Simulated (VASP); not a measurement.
# SiC2N4 (Pn-3m) in VASP: further runs

SiC2N4 is run at these levels: r2SCAN; tasks: single point.

Everything below comes from runs of VASP 6.6.1. Logs are shortened: lines on timing, memory, paths and dates and some standing lists are left out, and cuts for length are marked.

## 1. The cell of the first run

The structure is cubic, space group Pn-3m (No. 224). Conventional cell: a = 6.772 Å, b = 6.772 Å, c = 6.772 Å, α = 90.00°, β = 90.00°, γ = 90.00°. Si (site symmetry -43m) has 4 N at 1.72 Å within 2.3 Å. C (site symmetry -3m) has 2 N at 1.21 Å within 1.6 Å. Within 1.6 Å of N (site symmetry 3m) lie 1 C at 1.21 Å.

## 2. Single point, r2SCAN (22.18 Å³/atom)

Contents of POSCAR:

```
SiC2N4
1.0
    6.7715033979      0.0000000000      0.0000000000
    0.0000000000      6.7715033979      0.0000000000
    0.0000000000      0.0000000000      6.7715033979
Si C N
2 4 8
Direct
    0.5000000000      0.5000000000      0.5000000000
    0.0000000000      0.0000000000      0.0000000000
    0.7500000000      0.2500000000      0.2500000000
    0.2500000000      0.2500000000      0.7500000000
    0.7500000000      0.7500000000      0.7500000000
    0.2500000000      0.7500000000      0.2500000000
    0.1464456371      0.8535543629      0.1464456371
    0.6464456371      0.6464456371      0.6464456371
    0.8535543629      0.8535543629      0.8535543629
    0.3535543629      0.6464456371      0.3535543629
    0.3535543629      0.3535543629      0.6464456371
    0.6464456371      0.3535543629      0.3535543629
    0.1464456371      0.1464456371      0.8535543629
    0.8535543629      0.1464456371      0.1464456371
```

Contents of INCAR.step1:

```
  PREC = Accurate
  ENCUT = 520
  ISMEAR = 0
  SIGMA = 0.02
  LREAL = False
  LASPH = True
  NELM = 60
  NBANDS = 45
  GGA = PE
  ALGO = Normal
  EDIFF = 1E-4
  LWAVE = True
  LCHARG = False
```

Contents of INCAR.step2:

```
  PREC = Accurate
  ENCUT = 520
  EDIFF = 1E-6
  ISMEAR = 0
  SIGMA = 0.02
  LREAL = False
  LASPH = True
  NELM = 60
  ALGO = Normal
  ISIF = 2
  LWAVE = False
  LCHARG = True
  METAGGA = R2SCAN
  LMIXTAU = True
  LELF = True
  LVHAR = True
  NBANDS = 45
  ISTART = 1
```

Contents of KPOINTS:

```
Automatic mesh
0
Gamma
  4 4 4
```

Potentials or basis: VASP PAW PBE potentials, release 64 (Si, C, N).

Started as:

```sh
$ cat potpaw_PBE.64/Si/POTCAR potpaw_PBE.64/C/POTCAR potpaw_PBE.64/N/POTCAR > POTCAR
$ cp INCAR.step1 INCAR
$ mpirun -np 1 vasp_std > vasp.out
$ cp INCAR.step2 INCAR
$ mpirun -np 1 vasp_std > vasp.out
```

OUTCAR:

```text
PREC = Accurate
   ENCUT = 520
   EDIFF = 1E-6
   ISMEAR = 0
   LREAL = False
   LASPH = True
   NELM = 60
   ISIF = 2
   METAGGA = R2SCAN
   ISTART = 1

 ion  position               nearest neighbor table
   1  0.500  0.500  0.500-   8 1.72  10 1.72  11 1.72  12 1.72
   2  0.000  0.000  0.000-   7 1.72   9 1.72  13 1.72  14 1.72
   3  0.750  0.250  0.250-  12 1.21  14 1.21
   4  0.250  0.250  0.750-  11 1.21  13 1.21
   5  0.750  0.750  0.750-   8 1.21   9 1.21
   6  0.250  0.750  0.250-   7 1.21  10 1.21
   7  0.146  0.854  0.146-   6 1.21   2 1.72
   8  0.646  0.646  0.646-   5 1.21   1 1.72
   9  0.854  0.854  0.854-   5 1.21   2 1.72
  10  0.354  0.646  0.354-   6 1.21   1 1.72
  11  0.354  0.354  0.646-   4 1.21   1 1.72
  12  0.646  0.354  0.354-   3 1.21   1 1.72
  13  0.146  0.146  0.854-   4 1.21   2 1.72
  14  0.854  0.146  0.146-   3 1.21   2 1.72

  LATTYP: Found a simple cubic cell.
 ALAT       =     6.7715033979

  Lattice vectors:

 A1 = (   6.7715033979,   0.0000000000,   0.0000000000)
 A2 = (   0.0000000000,   6.7715033979,   0.0000000000)
 A3 = (   0.0000000000,   0.0000000000,   6.7715033979)

Analysis of symmetry for initial positions (statically):
=====================================================================
 Subroutine PRICEL returns:
 Original cell was already a primitive cell.

 Routine SETGRP: Setting up the symmetry group for a
 simple cubic supercell.

 Subroutine GETGRP returns: Found 48 space group operations
 (whereof 24 operations were pure point group operations)
 out of a pool of 48 trial point group operations.

The static configuration has the point symmetry T_d .
 The point group associated with its full space group is O_h .

Analysis of symmetry for dynamics (positions and initial velocities):
=====================================================================
 Subroutine PRICEL returns:
 Original cell was already a primitive cell.

 Routine SETGRP: Setting up the symmetry group for a
 simple cubic supercell.

 Subroutine GETGRP returns: Found 48 space group operations
 (whereof 24 operations were pure point group operations)
 out of a pool of 48 trial point group operations.

The dynamic configuration has the point symmetry T_d .
 The point group associated with its full space group is O_h .

 Subroutine INISYM returns: Found 48 space group operations
 (whereof 24 operations are pure point group operations),
 and found     1 'primitive' translations

----------------------------------------------------------------------------------------

                                     Primitive cell

  volume of cell :     310.4955

  direct lattice vectors                    reciprocal lattice vectors
     6.771503398  0.000000000  0.000000000     0.147677693  0.000000000  0.000000000
     0.000000000  6.771503398  0.000000000     0.000000000  0.147677693  0.000000000
     0.000000000  0.000000000  6.771503398     0.000000000  0.000000000  0.147677693

  length of vectors
     6.771503398  6.771503398  6.771503398     0.147677693  0.147677693  0.147677693

  position of ions in fractional coordinates (direct lattice)
     0.500000000  0.500000000  0.500000000
     0.000000000  0.000000000  0.000000000
     0.750000000  0.250000000  0.250000000
     0.250000000  0.250000000  0.750000000
     0.750000000  0.750000000  0.750000000
     0.250000000  0.750000000  0.250000000
     0.146445637  0.853554363  0.146445637
     0.646445637  0.646445637  0.646445637
     0.853554363  0.853554363  0.853554363
     0.353554363  0.646445637  0.353554363
     0.353554363  0.353554363  0.646445637
     0.646445637  0.353554363  0.353554363
     0.146445637  0.146445637  0.853554363
     0.853554363  0.146445637  0.146445637

  ion indices of the primitive-cell ions
   primitive index   ion index
                 1           1
                 2           2
                 3           3
                 4           4
                 5           5
                 6           6
                 7           7
                 8           8
                 9           9
                10          10
                11          11
                12          12
                13          13
                14          14

----------------------------------------------------------------------------------------

 KPOINTS: Automatic mesh

Automatic generation of k-mesh.
 Grid dimensions read from file:
 generate k-points for:    4    4    4

 Generating k-lattice:

  Cartesian coordinates                     Fractional coordinates (reciprocal lattice)
     0.036919423  0.000000000  0.000000000     0.250000000  0.000000000  0.000000000
     0.000000000  0.036919423  0.000000000     0.000000000  0.250000000  0.000000000
     0.000000000  0.000000000  0.036919423     0.000000000  0.000000000  0.250000000

  Length of vectors
     0.036919423  0.036919423  0.036919423

  Shift w.r.t. Gamma in fractional coordinates (k-lattice)
     0.000000000  0.000000000  0.000000000

 Subroutine IBZKPT returns following result:
 ===========================================

 Found     10 irreducible k-points:

 Following reciprocal coordinates:
            Coordinates               Weight
  0.000000  0.000000  0.000000      1.000000
  0.250000  0.000000  0.000000      6.000000
  0.500000  0.000000  0.000000      3.000000
  0.250000  0.250000  0.000000     12.000000
  0.500000  0.250000  0.000000     12.000000
  0.500000  0.500000  0.000000      3.000000
  0.250000  0.250000  0.250000      8.000000
  0.500000  0.250000  0.250000     12.000000
  0.500000  0.500000  0.250000      6.000000
  0.500000  0.500000  0.500000      1.000000
   k-points           NKPTS =     10   k-points in BZ     NKDIM =     10   number of bands    NBANDS=     45
   number of dos      NEDOS =    301   number of ions     NIONS =     14
   total plane-waves  NPLWV = 125000
   dimension x,y,z NGX =    50 NGY =   50 NGZ =   50
   dimension x,y,z NGXF=   100 NGYF=  100 NGZF=  100
   ions per type =               2   4   8
   NGX,Y,Z   is equivalent  to a cutoff of  12.28, 12.28, 12.28 a.u.
   NGXF,Y,Z  is equivalent  to a cutoff of  24.55, 24.55, 24.55 a.u.
 SYSTEM =  unknown system
   PREC   = accura    normal or accurate (medium, high low for compatibility)
   ISTART =      1    job   : 0-new  1-cont  2-samecut
   ICHARG =      0    charge: 1-file 2-atom 10-const
   ISPIN  =      1    spin polarized calculation?
   LNONCOLLINEAR =      F non collinear calculations
   LSORBIT =      F    spin-orbit coupling
   LASPH  =      T    aspherical Exc in radial PAW
   ENCUT  =  520.0 eV  38.22 Ry    6.18 a.u.  12.59 12.59 12.59*2*pi/ulx,y,z
   NELM   =     60;   NELMIN=  2; NELMDL=  0     # of ELM steps
   EDIFF  = 0.1E-05   stopping-criterion for ELM
   LREAL  =      F    real-space projection
   EDIFFG = 0.1E-04   stopping-criterion for IOM
   NSW    =      0    number of steps for IOM
   IBRION =     -1    ionic relax: 0-MD 1-quasi-New 2-CG
   NFREE  =      0    steps in history (QN), initial steepest desc. (CG)
   ISIF   =      2    stress and relaxation
   ISYM   =      2    0-nonsym 1-usesym 2-fastsym
   POTIM  = 0.5000    time-step for ionic-motion
   TEBEG  =    0.0;   TEEND  =   0.0 temperature during run
   PSTRESS=    0.0 pullay stress
   NELECT =      64.0000    total number of electrons
   NUPDOWN=      -1.0000    fix difference up-down
   EMIN   =  10.00;   EMAX   =-10.00  energy-range for DOS
   EFERMI =   0.00;   METHOD = LEGACY
   ISMEAR =     0;   SIGMA  =   0.02  broadening in eV -4-tet -1-fermi 0-gaus
   EFERMI_NEDOS =   21; number of points for ismear=-14 and -15
   IALGO  =     38    algorithm
   IMIX   =      4    mixing-type and parameters
     AMIX     =   0.40;   BMIX     =  1.00
     AMIX_MAG =   1.60;   BMIX_MAG =  1.00
  volume/ion in A,a.u.               =      22.18       149.67
  Fermi-wavevector in a.u.,A,eV,Ry     =   0.967052  1.827463 12.724020  0.935189
  Thomas-Fermi vector in A             =   2.096905
   LORBIT       =      0    0 simple, 1 ext, 2 COOP (PROOUT), +10 PAW based schemes
   METAGGA = R2SCAN    functional components
   LHFCALC =     F    Hartree Fock is set to
   AEXX    =    0.0000 exact exchange contribution
   IVDW    =     0    specifies the selected vdW correction
   LEPSILON=     F    determine dielectric tensor
   LRPA    =     F    only Hartree local field effects (RPA)
 non-spin polarized calculation
 Gauss-broadening in eV      SIGMA  =   0.02
  energy-cutoff  :      520.00
  volume of cell :      310.50
 maximum number of plane-waves:      8410
   NGX = 25   NGY = 25   NGZ = 25

 number of electron      63.9999995 magnetization

 Free energy of the ion-electron system (eV)
  ---------------------------------------------------
  ext. energy  EPLUGINS =         0.00000000
  ---------------------------------------------------
  free energy    TOTEN  =      -133.40358339 eV

  energy without entropy =     -133.40358339  energy(sigma->0) =     -133.40358339

 E-fermi :  -2.0884     XC(G=0):  -6.4445

 val. band max:       -2.2033308320   @ k =   0.0000   0.0000   0.0000
 cond. band min:       2.4989239049   @ k =   0.2500   0.2500   0.2500
 fundamental gap:      4.7022547369
 Fermi energy:        -2.0883981835

 k-point     1 :       0.0000    0.0000    0.0000
  band No.  band energies     occupation
      1     -21.4319      2.00000
      2     -21.0733      2.00000
      3     -21.0733      2.00000
      4     -21.0733      2.00000
      5     -19.8520      2.00000
      6     -19.1579      2.00000
[... 36 lines left out ...]
     43       5.8637      0.00000
     44       5.8637      0.00000
[... 381 lines left out ...]
      3     -21.0764      2.00000
      4     -21.0764      2.00000
      5     -19.8545      2.00000
      6     -19.1576      2.00000
[... 36 lines left out ...]
     43       5.7593      0.00000
     44       5.7940      0.00000
 [bands above 44 left out]

------------------------ aborting loop because EDIFF is reached ----------------------------------------

  FORCE on cell =-STRESS in cart. coord.  units (eV):
  Direction    XX          YY          ZZ          XY          YZ          ZX
  --------------------------------------------------------------------------------------
  -------------------------------------------------------------------------------------
  Total      -10.8459608    -10.8459608    -10.8459608      0.0000000     -0.0000000      0.0000000
  in kB      -55.9658766    -55.9658766    -55.9658766      0.0000000     -0.0000000      0.0000000
  external PRESSURE =     -55.9658766 kB  Pullay stress =       0.0000000 kB

 VOLUME and BASIS-vectors are now :
 -----------------------------------------------------------------------------
  energy-cutoff  :      520.00
  volume of cell :      310.50
      direct lattice vectors                 reciprocal lattice vectors
     6.771503398  0.000000000  0.000000000     0.147677693  0.000000000  0.000000000
     0.000000000  6.771503398  0.000000000     0.000000000  0.147677693  0.000000000
     0.000000000  0.000000000  6.771503398     0.000000000  0.000000000  0.147677693

 POSITION                                       TOTAL-FORCE (eV/Angst)
 -----------------------------------------------------------------------------------
      3.38575      3.38575      3.38575        -0.000000     -0.000000      0.000000
      0.00000      0.00000      0.00000        -0.000000     -0.000000     -0.000000
      5.07863      1.69288      1.69288        -0.000000     -0.000000      0.000000
      1.69288      1.69288      5.07863        -0.000000     -0.000000      0.000000
      5.07863      5.07863      5.07863        -0.000000     -0.000000      0.000000
      1.69288      5.07863      1.69288        -0.000000     -0.000000     -0.000000
      0.99166      5.77985      0.99166        -0.137989      0.137989     -0.137989
      4.37741      4.37741      4.37741        -0.137989     -0.137989     -0.137989
      5.77985      5.77985      5.77985         0.137989      0.137989      0.137989
      2.39409      4.37741      2.39409         0.137989     -0.137989      0.137989
      2.39409      2.39409      4.37741         0.137989      0.137989     -0.137989
      4.37741      2.39409      2.39409        -0.137989      0.137989      0.137989
      0.99166      0.99166      5.77985        -0.137989     -0.137989      0.137989
      5.77985      0.99166      0.99166         0.137989     -0.137989     -0.137989
 -----------------------------------------------------------------------------------
    total drift:                               -0.000000     -0.000000     -0.000000

  FREE ENERGIE OF THE ION-ELECTRON SYSTEM (eV)
  ---------------------------------------------------
  free  energy   TOTEN  =      -133.4035833935 eV

  energy  without entropy=     -133.4035833935  energy(sigma->0) =     -133.40358339
```

Wall time 4.8 min (1 thread of Intel Xeon Platinum 8488C (Sapphire Rapids), shared host); peak memory 0.44 GiB.

What came out:

- Free energy: -133.4036 eV
- Pressure: -5.6 GPa
- Largest force: 0.239 eV/Å
- Band gap on the k mesh: 4.70 eV (least direct gap 4.71 eV)

Forces on the atoms (eV/Å):
```
Si   0.000  0.000  0.000
Si   0.000  0.000  0.000
C    0.000  0.000  0.000
C    0.000  0.000  0.000
C    0.000  0.000  0.000
C    0.000  0.000  0.000
N   -0.138  0.138 -0.138
N   -0.138 -0.138 -0.138
N    0.138  0.138  0.138
N    0.138 -0.138  0.138
N    0.138  0.138 -0.138
N   -0.138  0.138  0.138
N   -0.138 -0.138  0.138
N    0.138 -0.138 -0.138
```

Caveat: the cell stands under tension; the PAW data sets were made with another functional, which shifts forces and pressure a little. A k mesh can miss the band edges.

(Continued in part 2 of 2.)
